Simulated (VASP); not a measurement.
# ScCuO2 (P1) in VASP: single point with LDA

Aim: the single point of ScCuO2 with LDA.

Everything below comes from runs of VASP 6.6.1. Logs are shortened: lines on timing, memory, paths and dates and some standing lists are left out, and cuts for length are marked.

**1. The cell of the first run**

The typed cell holds 4 atoms: a = 5.991 Å, b = 5.991 Å, c = 5.991 Å, α = 31.13°, β = 31.13°, γ = 31.13°.

**2. Single point, LDA**

File INCAR:

```
SYSTEM = ScCuO2
ALGO = Fast
EDIFF = 1E-7
ENCUT = 520
GGA = CA
ISIF = 2
ISMEAR = -1
LASPH = .True.
LCHARG = .False.
LREAL = .False.
LWAVE = .False.
NBANDS = 25
NELM = 100
PREC = Accurate
SIGMA = 0.08
```

File KPOINTS:

```
k-points
0
Gamma
  7 7 7
  0 0 0
```

File POSCAR:

```
ScCuO2
1.0
    1.6077500000      0.9282348953      5.6963333333
   -1.6077500000      0.9282348953      5.6963333333
    0.0000000000     -1.8564697906      5.6963333333
Sc Cu O
1 1 2
Direct
    0.4964718558      0.5192944339      0.4820561692
    0.0123377345     -0.0190975011      0.0083816871
    0.0953333902      0.1115921369      0.1194474029
    0.8655766444      0.9100450008      0.8976817078
```

Potentials or basis: VASP PAW LDA potentials, release 64 (Sc_sv, Cu, O).

Run with:

```bash
$ cat potpaw_LDA.64/Sc_sv/POTCAR potpaw_LDA.64/Cu/POTCAR potpaw_LDA.64/O/POTCAR > POTCAR
$ mpirun -np 1 vasp_std > vasp.out
```

OUTCAR:

```text
SYSTEM = ScCuO2
   EDIFF = 1E-7
   ENCUT = 520
   GGA = CA
   ISIF = 2
   ISMEAR = -1
   LASPH = .True.
   LREAL = .False.
   NELM = 100
   PREC = Accurate

 ion  position               nearest neighbor table
   1  0.496  0.519  0.482-   4 2.05   3 2.06   3 2.07   4 2.11   4 2.16   3 2.17
   2  0.012  0.981  0.008-   3 1.85   4 1.87
   3  0.095  0.112  0.119-   2 1.85   1 2.06   1 2.07   1 2.17
   4  0.866  0.910  0.898-   2 1.87   1 2.05   1 2.11   1 2.16

  LATTYP: Found a trigonal (rhomboedric) cell.
 ALAT       =     5.9912180337
 COS(alpha) =     0.8559753652

  Lattice vectors:

 A1 = (   1.6077500000,   0.9282348953,   5.6963333333)
 A2 = (  -1.6077500000,   0.9282348953,   5.6963333333)
 A3 = (   0.0000000000,  -1.8564697906,   5.6963333333)

Analysis of symmetry for initial positions (statically):
=====================================================================
 Subroutine PRICEL returns:
 Original cell was already a primitive cell.

 Routine SETGRP: Setting up the symmetry group for a
 trigonal (rhombohedral) supercell.

 Subroutine GETGRP returns: Found  1 space group operations
 (whereof  1 operations were pure point group operations)
 out of a pool of 12 trial point group operations.

The static configuration has the point symmetry C_1 .

Analysis of symmetry for dynamics (positions and initial velocities):
=====================================================================
 Subroutine PRICEL returns:
 Original cell was already a primitive cell.

 Routine SETGRP: Setting up the symmetry group for a
 trigonal (rhombohedral) supercell.

 Subroutine GETGRP returns: Found  1 space group operations
 (whereof  1 operations were pure point group operations)
 out of a pool of 12 trial point group operations.

The dynamic configuration has the point symmetry C_1 .

 Subroutine INISYM returns: Found  1 space group operations
 (whereof  1 operations are pure point group operations),
 and found     1 'primitive' translations

----------------------------------------------------------------------------------------

                                     Primitive cell

  volume of cell :      51.0062

  direct lattice vectors                    reciprocal lattice vectors
     1.607750000  0.928234895  5.696333333     0.310993625  0.179552253  0.058517175
    -1.607750000  0.928234895  5.696333333    -0.310993625  0.179552253  0.058517175
     0.000000000 -1.856469791  5.696333333     0.000000000 -0.359104506  0.058517175

  length of vectors
     5.991218034  5.991218034  5.991218034     0.363841045  0.363841045  0.363841045

  position of ions in fractional coordinates (direct lattice)
     0.496471856  0.519294434  0.482056169
     0.012337735  0.980902499  0.008381687
     0.095333390  0.111592137  0.119447403
     0.865576644  0.910045001  0.897681708

  ion indices of the primitive-cell ions
   primitive index   ion index
                 1           1
                 2           2
                 3           3
                 4           4

----------------------------------------------------------------------------------------

 KPOINTS: k-points

Automatic generation of k-mesh.
 Grid dimensions read from file:
 generate k-points for:    7    7    7

 Generating k-lattice:

  Cartesian coordinates                     Fractional coordinates (reciprocal lattice)
     0.044427661  0.025650322  0.008359596     0.142857143 -0.000000000 -0.000000000
    -0.044427661  0.025650322  0.008359596    -0.000000000  0.142857143 -0.000000000
     0.000000000 -0.051300644  0.008359596    -0.000000000 -0.000000000  0.142857143

  Length of vectors
     0.051977292  0.051977292  0.051977292

  Shift w.r.t. Gamma in fractional coordinates (k-lattice)
     0.000000000  0.000000000  0.000000000

 Subroutine IBZKPT returns following result:
 ===========================================

 Found    172 irreducible k-points:

 Following reciprocal coordinates:
            Coordinates               Weight
  0.000000  0.000000  0.000000      1.000000
  0.142857  0.000000  0.000000      2.000000
  0.000000  0.142857  0.000000      2.000000
  0.000000  0.000000  0.142857      2.000000
  0.285714  0.000000  0.000000      2.000000
  0.000000  0.285714  0.000000      2.000000
[... 16 lines left out ...]
 -0.142857 -0.428571 -0.000000      2.000000
  0.142857  0.000000  0.428571      2.000000
 [... further k-points ...]
   k-points           NKPTS =    172   k-points in BZ     NKDIM =    172   number of bands    NBANDS=     25
   number of dos      NEDOS =    301   number of ions     NIONS =      4
   total plane-waves  NPLWV = 110592
   dimension x,y,z NGX =    48 NGY =   48 NGZ =   48
   dimension x,y,z NGXF=    96 NGYF=   96 NGZF=   96
   ions per type =               1   1   2
   NGX,Y,Z   is equivalent  to a cutoff of  13.32, 13.32, 13.32 a.u.
   NGXF,Y,Z  is equivalent  to a cutoff of  26.64, 26.64, 26.64 a.u.
 SYSTEM =  ScCuO2
   PREC   = accura    normal or accurate (medium, high low for compatibility)
   ISTART =      0    job   : 0-new  1-cont  2-samecut
   ICHARG =      2    charge: 1-file 2-atom 10-const
   ISPIN  =      1    spin polarized calculation?
   LNONCOLLINEAR =      F non collinear calculations
   LSORBIT =      F    spin-orbit coupling
   LASPH  =      T    aspherical Exc in radial PAW
   ENCUT  =  520.0 eV  38.22 Ry    6.18 a.u.  11.14 11.14 11.14*2*pi/ulx,y,z
   NELM   =    100;   NELMIN=  2; NELMDL= -5     # of ELM steps
   EDIFF  = 0.1E-06   stopping-criterion for ELM
   LREAL  =      F    real-space projection
   EDIFFG = 0.1E-05   stopping-criterion for IOM
   NSW    =      0    number of steps for IOM
   IBRION =     -1    ionic relax: 0-MD 1-quasi-New 2-CG
   NFREE  =      0    steps in history (QN), initial steepest desc. (CG)
   ISIF   =      2    stress and relaxation
   ISYM   =      2    0-nonsym 1-usesym 2-fastsym
   POTIM  = 0.5000    time-step for ionic-motion
   TEBEG  =    0.0;   TEEND  =   0.0 temperature during run
   PSTRESS=    0.0 pullay stress
   NELECT =      34.0000    total number of electrons
   NUPDOWN=      -1.0000    fix difference up-down
   EMIN   =  10.00;   EMAX   =-10.00  energy-range for DOS
   EFERMI =   0.00;   METHOD = LEGACY
   ISMEAR =    -1;   SIGMA  =   0.08  broadening in eV -4-tet -1-fermi 0-gaus
   EFERMI_NEDOS =   21; number of points for ismear=-14 and -15
   IALGO  =     68    algorithm
   IMIX   =      4    mixing-type and parameters
     AMIX     =   0.40;   BMIX     =  1.00
     AMIX_MAG =   1.60;   BMIX_MAG =  1.00
  volume/ion in A,a.u.               =      12.75        86.05
  Fermi-wavevector in a.u.,A,eV,Ry     =   1.430079  2.702458 27.825639  2.045127
  Thomas-Fermi vector in A             =   2.549963
   LORBIT       =      0    0 simple, 1 ext, 2 COOP (PROOUT), +10 PAW based schemes
   GGA     = CA    functional components
   LHFCALC =     F    Hartree Fock is set to
   AEXX    =    0.0000 exact exchange contribution
   IVDW    =     0    specifies the selected vdW correction
   LEPSILON=     F    determine dielectric tensor
   LRPA    =     F    only Hartree local field effects (RPA)
 non-spin polarized calculation
 RMM-DIIS sequential band-by-band and
  energy-cutoff  :      520.00
  volume of cell :       51.01
 maximum number of plane-waves:      1388
 NGX is ok and might be reduce to    48
   NGX = 23   NGY = 23   NGZ = 23

 number of electron      33.9999998 magnetization

 Free energy of the ion-electron system (eV)
  ---------------------------------------------------
  ext. energy  EPLUGINS =         0.00000000
  ---------------------------------------------------
  free energy    TOTEN  =       -32.50043965 eV

  energy without entropy =      -32.50043956  energy(sigma->0) =      -32.50043961

 E-fermi :   4.5002     XC(G=0): -11.2438

 val. band max:        3.2329534586   @ k =  -0.4286   0.1429   0.0000
 cond. band min:       5.6468757080   @ k =   0.1429  -0.4286   0.1429
 fundamental gap:      2.4139222494
 Fermi energy:         4.5001755424

 k-point     1 :       0.0000    0.0000    0.0000
  band No.  band energies     occupation
      1     -44.5142      2.00000
      2     -23.6907      2.00000
      3     -23.3073      2.00000
      4     -23.3042      2.00000
      5     -14.8983      2.00000
      6     -13.4746      2.00000
[... 17 lines left out ...]
     24      10.4228      0.00000
     25      12.7472      0.00000

 k-point     2 :       0.1429    0.0000    0.0000
  band No.  band energies     occupation
      1     -44.5012      2.00000
      2     -23.6591      2.00000
      3     -23.4412      2.00000
      4     -23.3285      2.00000
      5     -14.6859      2.00000
      6     -13.5739      2.00000
[... 17 lines left out ...]
     24      11.4502      0.00000
     25      13.0928      0.00000

 k-point     3 :       0.0000    0.1429    0.0000
  band No.  band energies     occupation
      1     -44.5010      2.00000
      2     -23.6567      2.00000
      3     -23.4484      2.00000
      4     -23.3277      2.00000
      5     -14.6752      2.00000
      6     -13.5815      2.00000
[... 17 lines left out ...]
     24      11.5365      0.00000
     25      13.1076      0.00000

 k-point     4 :       0.0000    0.0000    0.1429
  band No.  band energies     occupation
      1     -44.5012      2.00000
      2     -23.6581      2.00000
      3     -23.4446      2.00000
      4     -23.3263      2.00000
      5     -14.6841      2.00000
      6     -13.5765      2.00000
[... 17 lines left out ...]
     24      11.4724      0.00000
     25      13.0908      0.00000

 k-point     5 :       0.2857    0.0000    0.0000
  band No.  band energies     occupation
      1     -44.4719      2.00000
      2     -23.7437      2.00000
      3     -23.5709      2.00000
      4     -23.3781      2.00000
      5     -14.2605      2.00000
      6     -13.7510      2.00000
[... 17 lines left out ...]
     24      12.1715      0.00000
     25      12.6996      0.00000

 k-point     6 :       0.0000    0.2857    0.0000
  band No.  band energies     occupation
      1     -44.4713      2.00000
      2     -23.7523      2.00000
      3     -23.5737      2.00000
      4     -23.3780      2.00000
      5     -14.2178      2.00000
      6     -13.7836      2.00000
[... 17 lines left out ...]
     24      12.2272      0.00000
     25      12.7683      0.00000
[... 393 lines left out ...]
 k-point    21 :      -0.4286    0.0000   -0.1429
  band No.  band energies     occupation
      1     -44.4532      2.00000
      2     -23.8562      2.00000
      3     -23.5365      2.00000
      4     -23.4633      2.00000
      5     -14.0182      2.00000
      6     -13.8297      2.00000
[... 17 lines left out ...]
     24      11.2645      0.00000
     25      12.9642      0.00000

 k-point    22 :       0.0000    0.4286    0.1429
  band No.  band energies     occupation
      1     -44.4528      2.00000
      2     -23.8642      2.00000
      3     -23.5382      2.00000
      4     -23.4611      2.00000
      5     -13.9929      2.00000
      6     -13.8468      2.00000
[... 17 lines left out ...]
     24      11.2209      0.00000
     25      13.0420      0.00000

 k-point    23 :      -0.1429   -0.4286   -0.0000
  band No.  band energies     occupation
      1     -44.4528      2.00000
      2     -23.8667      2.00000
      3     -23.5352      2.00000
      4     -23.4614      2.00000
      5     -14.0012      2.00000
      6     -13.8399      2.00000
[... 17 lines left out ...]
     24      11.2185      0.00000
     25      13.0139      0.00000

 k-point    24 :       0.1429    0.0000    0.4286
  band No.  band energies     occupation
      1     -44.4532      2.00000
      2     -23.8598      2.00000
      3     -23.5355      2.00000
      4     -23.4608      2.00000
      5     -14.0275      2.00000
      6     -13.8231      2.00000
[... 17 lines left out ...]
     24      11.2276      0.00000
     25      13.1873      0.00000

 [... further k-points ...]

------------------------ aborting loop because EDIFF is reached ----------------------------------------

  FORCE on cell =-STRESS in cart. coord.  units (eV):
  Direction    XX          YY          ZZ          XY          YZ          ZX
  --------------------------------------------------------------------------------------
  -------------------------------------------------------------------------------------
  Total       -1.0096759     -1.0390065     -3.5721178     -0.1335459     -0.0507140      0.3205958
  in kB      -31.7153501    -32.6366658   -112.2052813     -4.1948659     -1.5929989     10.0703674
  external PRESSURE =     -58.8524324 kB  Pullay stress =       0.0000000 kB

 VOLUME and BASIS-vectors are now :
 -----------------------------------------------------------------------------
  energy-cutoff  :      520.00
  volume of cell :       51.01
      direct lattice vectors                 reciprocal lattice vectors
     1.607750000  0.928234895  5.696333333     0.310993625  0.179552253  0.058517175
    -1.607750000  0.928234895  5.696333333    -0.310993625  0.179552253  0.058517175
     0.000000000 -1.856469791  5.696333333     0.000000000 -0.359104506  0.058517175

 POSITION                                       TOTAL-FORCE (eV/Angst)
 -----------------------------------------------------------------------------------
     -0.03669      0.04795      8.53210        -0.033393     -0.544581      0.203104
     -1.55721      0.90640      5.70557        -0.317207     -0.005058     -0.270822
     -0.02614     -0.02968      1.85913        -0.037293      0.311526     -0.977162
     -0.07149     -0.01833     15.22803         0.387893      0.238113      1.044880
 -----------------------------------------------------------------------------------
    total drift:                                0.000122      0.000172      0.000697

  FREE ENERGIE OF THE ION-ELECTRON SYSTEM (eV)
  ---------------------------------------------------
  free  energy   TOTEN  =       -32.5004396526 eV

  energy  without entropy=      -32.5004395605  energy(sigma->0) =      -32.50043961
```

It took 6.9 min on 1 thread of Intel Xeon 6975P-C (Granite Rapids), shared host; peak memory 0.42 GiB.

Results:

```
Free energy            : -32.5004 eV
Pressure               : -5.9 GPa
Largest force          : 1.140 eV/Å
Band gap on the k mesh : 2.41 eV (least direct gap 2.54 eV)
```

Forces in eV/Å, atoms in the order of the input:
```
Sc  -0.033 -0.545  0.203
Cu  -0.317 -0.005 -0.271
O   -0.037  0.312 -0.977
O    0.388  0.238  1.045
```

Stress tensor (GPa, compression positive):
```
 -3.17  -0.42   1.01
 -0.42  -3.26  -0.16
  1.01  -0.16 -11.22
```

Levels at points of the mesh, in eV from the valence-band top:
| k point | band 15 | band 16 | band 17 | band 18 | band 19 | band 20 |
| --- | --- | --- | --- | --- | --- | --- |
| (0.00, 0.00, 0.00) | -1.23 | -0.87 | -0.84 | 2.47 | 3.64 | 3.71 |

Caveat: the stress differs along the axes, from -11 to -3 GPa; forces of over 1 eV/Å act on the atoms, so gaps and moduli don't describe the material at rest. A k mesh can miss the band edges.
